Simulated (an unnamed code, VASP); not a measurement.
**Sn: VASP beside the unnamed code**

One calculation is typed for both programs; each brings its own data sets. How far apart do they land? The structure shown is the start of the unnamed-code relaxation below; VASP solves that cell, so the two are compared at the walk's first step.

Program: the unnamed code. Level of theory: plane waves, with VASP 6.6.1 beside it; LDA. Results are calculated unless marked as measured.

**1. The starting structure**

It takes space group Imma (No. 74, orthorhombic). The conventional cell has a = 4.440 Å, b = 4.586 Å, c = 6.533 Å, α = 90.00°, β = 90.00°, γ = 90.00°. Sn has 4 Sn at 2.77 to 2.80 Å nearest.

**2. The unnamed code: relaxation, LDA**

The unnamed code runs on its PAW soft_1 files.

The two programs are compared at the cell with which this relaxation starts, whose forces are those of its first step.

input.yaml reads:

```yaml
crystal:
  lattice:
    - [-0.0515512285, 3.1911791175, 3.2666611027]
    - [3.1911791175, -0.0515512285, 3.2666611027]
    - [3.1396278891, 3.1396278891, 0.0]
  atoms:
    - { symbol: Sn, position: [0.4980125782, 0.4980125782, 0.5019874218] }
    - { symbol: Sn, position: [0.7519874218, 0.7519874218, 0.7480125782] }
  conventional_axes: [[0, 0, 1], [1, -1, 0], [1, 1, -1]]
kpoints:
  mp_grid: { grid: [12, 12, 12] }
hamiltonian:
  xc: lda
  pseudopotentials: { kind: paw, paw: { folder: soft_1 }, xc_functional: pbe }
scf:
  occupations: { method: methfessel_paxton, width: 0.2 }
output:
  forces: true
  stress: true
  eigenvalues: true
relax:
  adjacent_minimum: "off"
  f_tol: 0.001
  max_steps: 60
  cell: { stress_tol: 0.01, fix: [a, angles] }
```

Launch:

```console
$ dft run input.yaml --threads 4 --pin off --max-ram 10240MiB --backend cpu --events-out ev --progress --plain --runs-dir out
```

Numbers of over 12 decimals in the logs are rounded to 6 here.

Log:

```text
Engine: dft, aarch64-unknown-linux-gnu
Pseudopotentials: kind: paw
Pseudopotential: Sn, paw, valence charge 14, recommended cutoff 420 eV (normal), soft_1/Sn.paw
Functional definition: SPW92
  exchange = slater_x
  correlation = pw_c
Crystal: 2 atoms, lattice volume = 66.516 Å³
Basis set: ecut = 420 eV, 1311 PW (Γ)
Bands: 18, of which v1, the nominal top of the filled ones, is band 14 counted from 1 (13 counted from 0)
Symmetry: 8 space group operations
Space group: Imma (ITA 74), of the structure as read, at distance tolerance 4.1e-5 Å
k-points: 280 of 1728
Non-local potential: Sn, projectors of the file, l = 0: 2, l = 1: 2, l = 2: 2, l = 3: 1
PAW form: soft (Blöchl's): semilocal exchange-correlation on the pseudo side does not see the compensation charge
PAW frozen core: Sn, regenerated for the run's functional, and the local potential with it (the file was generated under x = pbe(κ = 0.804, μ = 0.219515), c = pbe(β = 0.066725))
PAW one-centre angular grid: Sn, 590 points (default); XC on 64 Gauss nodes
Initial density: superposition of atomic densities (chi_scale 0.1, normalization cell)
Initial wavefunctions: pseudopotential atomic-orbital guess
Functional: x = slater, c = lda
SCF iter   1: F=—  HF=-11759.271165 eV  |F-HF|=—  |Δ(HF+E_count)|=         —  Δρ=2.33e-2  dr2=4.00e-1  ethr=3.10e-3  ⟨swp⟩=5.6  Hψ=26112  notcnv=0
preconditioner: auto → Kerker (q_TF=auto, 2.362 Å⁻¹)  [metal: Δε(μ)=0.060 eV  Ē_g=20.038 eV  σ=0.200 eV  W_gap=0.24  n_scr=14 (ndim 8)  ℏωp=24.1 eV  f_vac=0.002  D(μ)=0.12/eV (n_scr^D=0)]
SCF iter   2: F=—  HF=-11759.191464 eV  |F-HF|=—  |Δ(HF+E_count)|=   7.97e-2  S|Δr|=    0.00e0  Δρ=1.47e-2  dr2=1.88e-1  ethr=1.43e-3  ⟨swp⟩=1.0  Hψ=7282  notcnv=0
SCF iter   3: F=—  HF=-11759.138997 eV  |F-HF|=—  |Δ(HF+E_count)|=   5.25e-2  S|Δr|=    0.00e0  Δρ=3.18e-3  dr2=1.78e-2  ethr=6.72e-4  ⟨swp⟩=1.5  Hψ=5614  notcnv=0
SCF iter   4: F=—  HF=-11759.136333 eV  |F-HF|=—  |Δ(HF+E_count)|=   2.66e-3  S|Δr|=    0.00e0  Δρ=1.58e-3  dr2=3.09e-3  ethr=6.37e-5  ⟨swp⟩=2.0  Hψ=6077  notcnv=0
SCF iter   5: F=—  HF=-11759.136448 eV  |F-HF|=—  |Δ(HF+E_count)|=   1.15e-4  S|Δr|=    0.00e0  Δρ=2.38e-4  dr2=4.15e-5  ethr=1.10e-5  ⟨swp⟩=2.0  Hψ=6161  notcnv=0
SCF iter   6: F=—  HF=-11759.136471 eV  |F-HF|=—  |Δ(HF+E_count)|=   2.32e-5  S|Δr|=    0.00e0  Δρ=5.03e-5  dr2=1.54e-6  ethr=1.48e-7  ⟨swp⟩=2.2  Hψ=6740  notcnv=0
SCF iter   7: F=-11759.136472 eV  HF=-11759.136472 eV  |F-HF|=4.95e-8  |Δ(HF+E_count)|=   1.62e-6  S|Δr|=    0.00e0  Δρ=1.06e-5  dr2=9.25e-8  ethr=3.57e-10  ⟨swp⟩=5.7  Hψ=28912  notcnv=0
SCF 1 converged in 7 iterations: F = -11759.136472 eV  dr2 = 9.25e-8
  greatest PAW one-centre occupation: 0.992 electrons in one spin orbital (limit 2), on the Sn atom at site 1 (counted from 0), in its partial waves of l = 2
relax step   1: F+E_penalty+E_count = -11759.13647243 eV  Δ(F+E_penalty+E_count) = +0.000e0 eV  max|allowed force component| = 9.790e-2 eV/Å  Δτ_max = 0.0000 Å  P = +0.911 GPa  Ω = 66.516 Å³  fix = [a, alpha, beta, gamma]  reactions: a +2.360 GPa  (7 SCF iters, dr2 threshold 1.00e-7 eV, accepted)
[...]
relax step   2: F+E_penalty+E_count = -11759.13580403 eV  Δ(F+E_penalty+E_count) = +6.684e-4 eV  max|allowed force component| = 1.578e-1 eV/Å  Δτ_max = 0.0171 Å  P = +0.492 GPa  Ω = 67.047 Å³  energy of the carried Pulay correction = -2.494e-5 eV  fix = [a, alpha, beta, gamma]  (5 SCF iters, dr2 threshold 2.00e-7 eV, rejected (line search))
[...]
relax step   3: F+E_penalty+E_count = -11759.13738563 eV  Δ(F+E_penalty+E_count) = -9.132e-4 eV  max|allowed force component| = 7.919e-3 eV/Å  Δτ_max = 0.0059 Å  P = +0.724 GPa  Ω = 66.749 Å³  energy of the carried Pulay correction = -1.098e-5 eV  fix = [a, alpha, beta, gamma]  reactions: a +1.976 GPa  (9 SCF iters, accepted)
[...]
relax step   4: F+E_penalty+E_count = -11759.13744311 eV  Δ(F+E_penalty+E_count) = -5.748e-5 eV  max|allowed force component| = 1.523e-3 eV/Å  Δτ_max = 0.0005 Å  P = +0.635 GPa  Ω = 66.869 Å³  energy of the carried Pulay correction = -1.662e-5 eV  fix = [a, alpha, beta, gamma]  reactions: a +1.883 GPa  (4 SCF iters, dr2 threshold 5.30e-8 eV, accepted)
[...]
relax step   5: F+E_penalty+E_count = -11759.13744376 eV  Δ(F+E_penalty+E_count) = -6.453e-7 eV  max|allowed force component| = 2.485e-5 eV/Å  Δτ_max = 0.0002 Å  P = +0.627 GPa  Ω = 66.881 Å³  energy of the carried Pulay correction = -1.717e-5 eV  fix = [a, alpha, beta, gamma]  reactions: a +1.880 GPa  (4 SCF iters, dr2 threshold 6.99e-10 eV, accepted)
[...]
relax step   6: F+E_penalty+E_count = -11759.13746109 eV  Δ(F+E_penalty+E_count) = -1.733e-5 eV  max|allowed force component| = 2.453e-5 eV/Å  Δτ_max = 0.0000 Å  P = +0.627 GPa  Ω = 66.881 Å³  fix = [a, alpha, beta, gamma]  reactions: a +1.880 GPa  stress off target by 1.43e-3 GPa on what of the cell is left free  SCF on the basis re-selected at this cell (its energy is not comparable with the rows above)  (6 SCF iters)
basis re-selected at this cell: Δ(F+E_penalty+E_count) = -1.733e-5 eV, ΔP = +0.000 GPa vs the last step (what re-selecting the basis moved, of the pressure what is left beyond the Pulay correction that the steps carried, after the strain that the cell walked since its last selection, with what the two solves' SCF thresholds leave and, on support functions, any second-order correction that the steps lacked; it is no m [...]
SCF converged after 6 iterations
Stability not checked: this state was not tested for a lower state beside it, because cold or Methfessel-Paxton smearing, or corrected tetrahedra, fill the levels in a way that the test cannot read (fill_not_monotonic; see scf.lower_state_search)
Free energy (F): -11759.137461 eV
Harris-Foulkes:  -11759.137461 eV  (|F-HF|=1.82e-12)
Internal energy: -11759.137508 eV  (E = F + TS)
E sigma→0 (E₀):  -11759.137473 eV
Entropy (-TS):   0.000047 eV (0.023 meV/atom)
Fermi energy:    7.821109 eV
--- Per-component energies (eV) ---
  E_band       = -248.068109
  E_kinetic    = 339.664593
  E_local      = -2602.096405  (includes V_loc(G=0)·N_el)
  E_nonlocal   = 299.087175
  E_hartree    = 1265.036833
  E_xc         = -250.255778
  E_vxc        = -162.629406  (∫ρ·V_xc dr)
  E_paw        = -8451.413328  (= ΣΔE_a)
  E_vpaw       = -652.168316  (= ΣTr[D̂ρ^β])
  E_aug_tail   = 0.000546  (compensation charges beyond the density's cutoff)
  E_ewald      = -2360.010926
  E_core_change = 0.849782  (= ΣΔE_core)
  E_smearing   = 0.000047  (= −TS)
  E_closure    = 0.000000  (closes the sum)
  Σ components = -11759.137461   (vs F -11759.137461, Δ=0.00e0)
--- Forces (eV/Å), atoms counted from 1 ---
  atom   1  Sn    -0.00000000    -0.00000000     0.00002453
  atom   2  Sn     0.00000000     0.00000000    -0.00002453
  max |Σ_I F_I| component: 4.34e-18 eV/Å
--- Stress (GPa, compression-positive) ---
        0.939878       0.939781       0.000000
        0.939781       0.939878       0.000000
        0.000000       0.000000       0.001432
  P = ⅓ Tr σ = 0.6271 GPa (6.271 kbar)
--- Band table (eV; the first three rows and the last of 280) ---
  k-point 0: bands = [... 10 lower, -2.9834, 7.0867, 7.7772, 7.8209, 8.1407, 9.8490, 10.0492, 10.0856]
  k-point 1: bands = [... 10 lower, -2.9128, 6.2804, 7.6795, 7.7440, 8.2965, 10.0423, 10.1789, 10.4371]
  k-point 2: bands = [... 10 lower, -2.7036, 5.0318, 7.3817, 7.4138, 8.2357, 10.4588, 10.5354, 11.2952]
  k-point 279: bands = [... 10 lower, 0.0615, 0.1432, 5.2327, 5.5799, 8.4450, 8.9264, 15.5022, 15.6680]
--- Relaxed structure (5 steps of the walk, 4 accepted, 1 SCFs on fresh bases) ---
  F+E_penalty+E_count = -11759.13746109 eV   max|allowed force component| = 2.453e-5 eV/Å   (the final SCF, on the basis selected at the relaxed cell)
  cell:  # Å, volume = 66.8808 Å³
    - [-0.052923, 3.192551, 3.281824]
    - [3.192551, -0.052923, 3.281824]
    - [3.1396278891, 3.1396278891, 4.8055518809251974e-11]
  atoms:
    - { symbol: Sn, position: [0.497048, 0.497048, 0.502952] }
    - { symbol: Sn, position: [0.752952, 0.752952, 0.747048] }
```

Run time: 31 s. Hardware: 4 threads of Arm Neoverse V1, shared host; peak memory 0.56 GiB.

**3. VASP: single point, LDA, start cell, pair 1**

The same cell, functional (in two slightly different forms), mesh and smearing now go to VASP, with its own data sets.

Lines of VASP's logs that name or quote its potential files are left out.

INCAR reads:

```
SYSTEM = Sn
PREC = Accurate
ENCUT = 400
EDIFF = 1E-06
NELM = 120
ISMEAR = 1
SIGMA = 0.2
LREAL = .FALSE.
ALGO = Normal
GGA = CA
NBANDS = 20
LORBIT = 11
LWAVE = .FALSE.
LCHARG = .FALSE.
ISIF = 2
LASPH = .TRUE.
GGA_COMPAT = .FALSE.
KPAR = 2
```

POSCAR reads:

```
Sn
1.0
   -0.0515510000      3.1911790000      3.2666610000
    3.1911790000     -0.0515510000      3.2666610000
    3.1396280000      3.1396280000      0.0000000000
Sn
2
Direct
    0.4980126496      0.4980126496      0.5019873504
    0.7519874269      0.7519874269      0.7480125731
```

KPOINTS reads:

```
Automatic mesh
0
Gamma
12 12 12
0 0 0
```

The projector-augmented-wave data sets are Sn_d (LDA family, release 64).

Launch:

```console
$ mpirun -np 2 vasp_std
```

Log:

```text
[banner, memory and clock lines left out]
running    2 mpi-ranks, on    1 nodes
 distrk:  each k-point on    1 cores,    2 groups
 distr:  one band on    1 cores,    1 groups

 POSCAR found type information on POSCAR Sn
 POSCAR found :  1 types and       2 ions
 LDA part: xc-table for (Slater(with rela. corr.)+CA(PZ))
 , standard interpolation
 POSCAR, INCAR and KPOINTS ok, starting setup
 FFT: planning ... GRIDC
 FFT: planning ... GRID_SOFT
 FFT: planning ... GRID
 WAVECAR not read
 entering main loop
       N       E                     dE             d eps       ncg     rms          rms(c)
DAV:   1     0.209986568249E+03    0.20999E+03   -0.13285E+04 11316   0.178E+03
DAV:   2     0.130074828637E+02   -0.19698E+03   -0.19349E+03 11232   0.406E+02
DAV:   3    -0.838374776949E+01   -0.21391E+02   -0.21284E+02 12820   0.137E+02
DAV:   4    -0.904258477098E+01   -0.65884E+00   -0.65856E+00 12724   0.276E+01
DAV:   5    -0.906444041236E+01   -0.21856E-01   -0.21855E-01 15020   0.481E+00    0.343E+00
DAV:   6    -0.897297878494E+01    0.91462E-01   -0.44135E-02 13936   0.226E+00    0.193E+00
DAV:   7    -0.892828400113E+01    0.44695E-01   -0.66336E-02 11696   0.232E+00    0.150E-01
DAV:   8    -0.892888236878E+01   -0.59837E-03   -0.58920E-03 12892   0.863E-01    0.535E-02
DAV:   9    -0.892895904793E+01   -0.76679E-04   -0.20062E-04 14628   0.106E-01    0.173E-02
DAV:  10    -0.892896100183E+01   -0.19539E-05   -0.15769E-05 13888   0.430E-02    0.382E-03
DAV:  11    -0.892896126600E+01   -0.26416E-06   -0.14061E-06  9944   0.813E-03
   1 F= -.89289613E+01 E0= -.89289588E+01  d E =-.752837E-05
```

OUTCAR, selected parts (step 3):

```text
ion  position               nearest neighbor table
   1  0.498  0.498  0.502-   2 2.77   2 2.77   2 2.80   2 2.80
   2  0.752  0.752  0.748-   1 2.77   1 2.77   1 2.80   1 2.80

  LATTYP: Found a body centered orthorhombic cell.
 ALAT       =     4.4401044984
 B/A-ratio  =     1.0328389223
 C/A-ratio  =     1.4714342877

 Subroutine GETGRP returns: Found  8 space group operations
 (whereof  4 operations were pure point group operations)

The static configuration has the point symmetry C_2v.
 The point group associated with its full space group is D_2h.

 Found    280 irreducible k-points:

   k-points           NKPTS =    280   k-points in BZ     NKDIM =    280   number of bands    NBANDS=     20

   dimension x,y,z NGX =    30 NGY =   30 NGZ =   30
   dimension x,y,z NGXF=    60 NGYF=   60 NGZF=   60

   ENCUT  =  400.0 eV  29.40 Ry    5.42 a.u.   7.45  7.45  7.24*2*pi/ulx,y,z

   NELECT =      28.0000    total number of electrons

 k-points in reciprocal lattice and weights: Automatic mesh
   0.00000000  0.00000000  0.00000000       0.001
   0.08333333  0.00000000  0.00000000       0.002
   0.16666667  0.00000000  0.00000000       0.002
   0.25000000  0.00000000  0.00000000       0.002
   0.33333333  0.00000000  0.00000000       0.002
   0.41666667 -0.00000000  0.00000000       0.002
   0.50000000  0.00000000  0.00000000       0.001
   0.08333333  0.08333333  0.00000000       0.001
   0.16666667  0.08333333  0.00000000       0.002
[...]
0.25000000  0.25000000  0.50000000       0.001
  -0.25000000  0.25000000  0.50000000       0.001

 average (electrostatic) potential at core
       1-101.1401       2-101.1401

 E-fermi :   5.6575

 k-point     1 :       0.0000    0.0000    0.0000
  band No.  band energies     occupation
    ...
     10     -15.5877      2.00000
     11      -5.1732      2.00000
     12       5.0199      2.00006
     13       5.6261      1.26219
     14       5.6829      0.78678
     15       5.9175     -0.06934
     16       7.6497     -0.00000
     17       7.9005     -0.00000
     18       7.9118     -0.00000
     19      10.5463      0.00000
    ...

 k-point     2 :       0.0833    0.0000    0.0000
  band No.  band energies     occupation
    ...
      9     -15.5886      2.00000
     10     -15.5751      2.00000
     11      -5.1059      2.00000
     12       4.0365      2.00000
     13       5.5007      1.97157
     14       5.7728      0.18139
     15       6.2034     -0.00078
     16       7.9581     -0.00000
     17       8.0711     -0.00000
     18       8.0957     -0.00000
    ...

 k-point     3 :       0.1667    0.0000    0.0000
  band No.  band energies     occupation
    ...
     10     -15.5594      2.00000
     11      -4.9070      2.00000
     12       2.7314      2.00000
     13       5.1985      2.00551
     14       5.4668      2.03911
     15       6.2696     -0.00013
     16       8.3793     -0.00000
     17       8.4846     -0.00000
     18       8.9615     -0.00000
     19      11.6569      0.00000
    ...

  Total        0.4913883      0.4913883      0.1646511      0.4960579      0.0000000      0.0000000
  in kB       11.8362013     11.8362013      3.9659954     11.9486784      0.0000000      0.0000000
  external PRESSURE =       9.2127993 kB  Pullay stress =       0.0000000 kB

  energy-cutoff  :      400.00
  volume of cell :       66.52
      direct lattice vectors                 reciprocal lattice vectors
    -0.051551000  3.191179000  3.266661000    -0.154191067  0.154191067  0.153061490
     3.191179000 -0.051551000  3.266661000     0.154191067 -0.154191067  0.153061490
     3.139628000  3.139628000  0.000000000     0.159254536  0.159254536 -0.153061490

 POSITION                                       TOTAL-FORCE (eV/Angst)
 -----------------------------------------------------------------------------------
      3.13963      3.13963      3.25368         0.000000      0.000000     -0.099218
      4.70944      4.70944      4.91298         0.000000      0.000000      0.099218
 -----------------------------------------------------------------------------------
    total drift:                               -0.000000     -0.000000     -0.000000

  FREE ENERGIE OF THE ION-ELECTRON SYSTEM (eV)
  ---------------------------------------------------
  free  energy   TOTEN  =        -8.9289612660 eV

  energy  without entropy=       -8.9289537376  energy(sigma->0) =       -8.92895876

 total charge
# of ion       s       p       d       tot
------------------------------------------
    1        1.175   1.244   9.970  12.390
    2        1.175   1.244   9.970  12.390
--------------------------------------------------
tot          2.349   2.489  19.941  24.779

[... 3 further parts left out ...]
```

The run ends at a pressure of 0.92 GPa, with forces up to 0.099 eV/Å.

**4. Differences**

Known differences besides the potentials themselves: the two LDA forms differ slightly; the cutoff is 420 eV in the unnamed code and 400 eV in VASP; VASP's log shows a relativistic correction to its local exchange, the unnamed code's none. Total energies have different zeros and are not compared.

Forces (eV/Å; atoms numbered as in POSCAR):

| atom | unnamed code x, y, z | VASP x, y, z |
| --- | --- | --- |
| Sn1 | 0.000, 0.000, -0.098 | 0.000, 0.000, -0.099 |
| Sn2 | 0.000, 0.000, 0.098 | 0.000, 0.000, 0.099 |

The forces differ by 0.8 meV/Å r.m.s., which is 1.3 % of the r.m.s. force of 0.057 eV/Å (both taken over all components).

**5. The unnamed code: relaxation, LDA**

The two programs are compared at the cell with which this relaxation starts, whose forces are those of its first step. The cell compared in this pair holds 66.19 Å³, against 66.52 Å³ for the pair before.

The structure compared here is the start of the unnamed-code relaxation; VASP solves that cell, so the two are compared at the walk's first step.

input.yaml, the sections that differ from step 2:

```yaml
crystal:
  lattice:
    - [-0.0691068028, 3.176367394, 3.2818244747]
    - [3.176367394, -0.0691068028, 3.2818244747]
    - [3.1072605913, 3.1072605913, 0.0]
  atoms:
    - { symbol: Sn, position: [0.4970482326, 0.4970482326, 0.5029517674] }
    - { symbol: Sn, position: [0.7529517674, 0.7529517674, 0.7470482326] }
  conventional_axes: [[0, 0, 1], [1, -1, 0], [1, 1, -1]]
# kpoints, hamiltonian, scf, output, relax: as in step 2
```

Launch:

```console
$ dft run input.yaml --threads 4 --pin off --max-ram 10240MiB --backend cpu --events-out ev --progress --plain --runs-dir out
```

Log:

```text
[...]
Crystal: 2 atoms, lattice volume = 66.191 Å³
Basis set: ecut = 420 eV, 1311 PW (Γ)
Bands: 18, of which v1, the nominal top of the filled ones, is band 14 counted from 1 (13 counted from 0)
Symmetry: 8 space group operations
[...]
k-points: 280 of 1728
[...]
k-point 279: bands = [... 10 lower, 0.0737, 0.1786, 5.2613, 5.7320, 8.4654, 9.1144, 15.5703, 15.7783]
--- Relaxed structure (5 steps of the walk, 4 accepted, 1 SCFs on fresh bases) ---
[...]
cell:  # Å, volume = 66.5525 Å³
    - [-0.070334, 3.177595, 3.297236]
    - [3.177595, -0.070334, 3.297236]
    - [3.107261, 3.107261, 4.7340384721015215e-11]
  atoms:
    - { symbol: Sn, position: [0.496108, 0.496108, 0.503892] }
    - { symbol: Sn, position: [0.753892, 0.753892, 0.746108] }
[key lines of the parts left out:]
SCF converged after 6 iterations
Free energy (F): -11759.127873 eV
Fermi energy:    7.905132 eV
P = ⅓ Tr σ = 0.8576 GPa (8.576 kbar)
```

Run time: 30 s. Hardware: 4 threads of Arm Neoverse V1, shared host; peak memory 0.56 GiB.

**6. VASP: single point, LDA, start cell, pair 2**

The same cell, functional (in two slightly different forms), mesh and smearing now go to VASP, with its own data sets.

INCAR is that of step 3.

POSCAR reads:

```
Sn
1.0
   -0.0691070000      3.1763670000      3.2818240000
    3.1763670000     -0.0691070000      3.2818240000
    3.1072610000      3.1072610000      0.0000000000
Sn
2
Direct
    0.4970482878      0.4970482878      0.5029518722
    0.7529518646      0.7529518646      0.7470482168
```

KPOINTS is that of step 3.

Launch:

```console
$ mpirun -np 2 vasp_std
```

Log:

```text
[... set-up lines as in an earlier step ...]
 entering main loop
       N       E                     dE             d eps       ncg     rms          rms(c)
DAV:   1     0.209960935952E+03    0.20996E+03   -0.13273E+04 11272   0.179E+03
DAV:   2     0.129787767288E+02   -0.19698E+03   -0.19352E+03 11240   0.406E+02
DAV:   3    -0.837489244517E+01   -0.21354E+02   -0.21250E+02 12856   0.137E+02
DAV:   4    -0.903439061483E+01   -0.65950E+00   -0.65923E+00 12712   0.276E+01
[...]
DAV:   9    -0.891917644516E+01   -0.72046E-04   -0.22023E-04 14468   0.112E-01    0.195E-02
DAV:  10    -0.891917934939E+01   -0.29042E-05   -0.17404E-05 13416   0.436E-02    0.372E-03
DAV:  11    -0.891917951968E+01   -0.17029E-06   -0.15688E-06  9996   0.887E-03
   1 F= -.89191795E+01 E0= -.89192594E+01  d E =0.239784E-03
```

(Continued in part 2 of 2.)

[Lines on the potential files, build, host, timing and source positions are cut from VASP's logs without a mark.]

[Logs are printed without paths, hosts, clocks, repeated set-up lines and the standing remarks that a program may print on its own settings, such as how far it seeks lower states.]

[Hosts, paths, dates, database ids (printed as entryN), source tags and the programs' standing remarks are cut or masked in the printed files.]

[VASP runs that did not converge can be left out without a line of their own.]
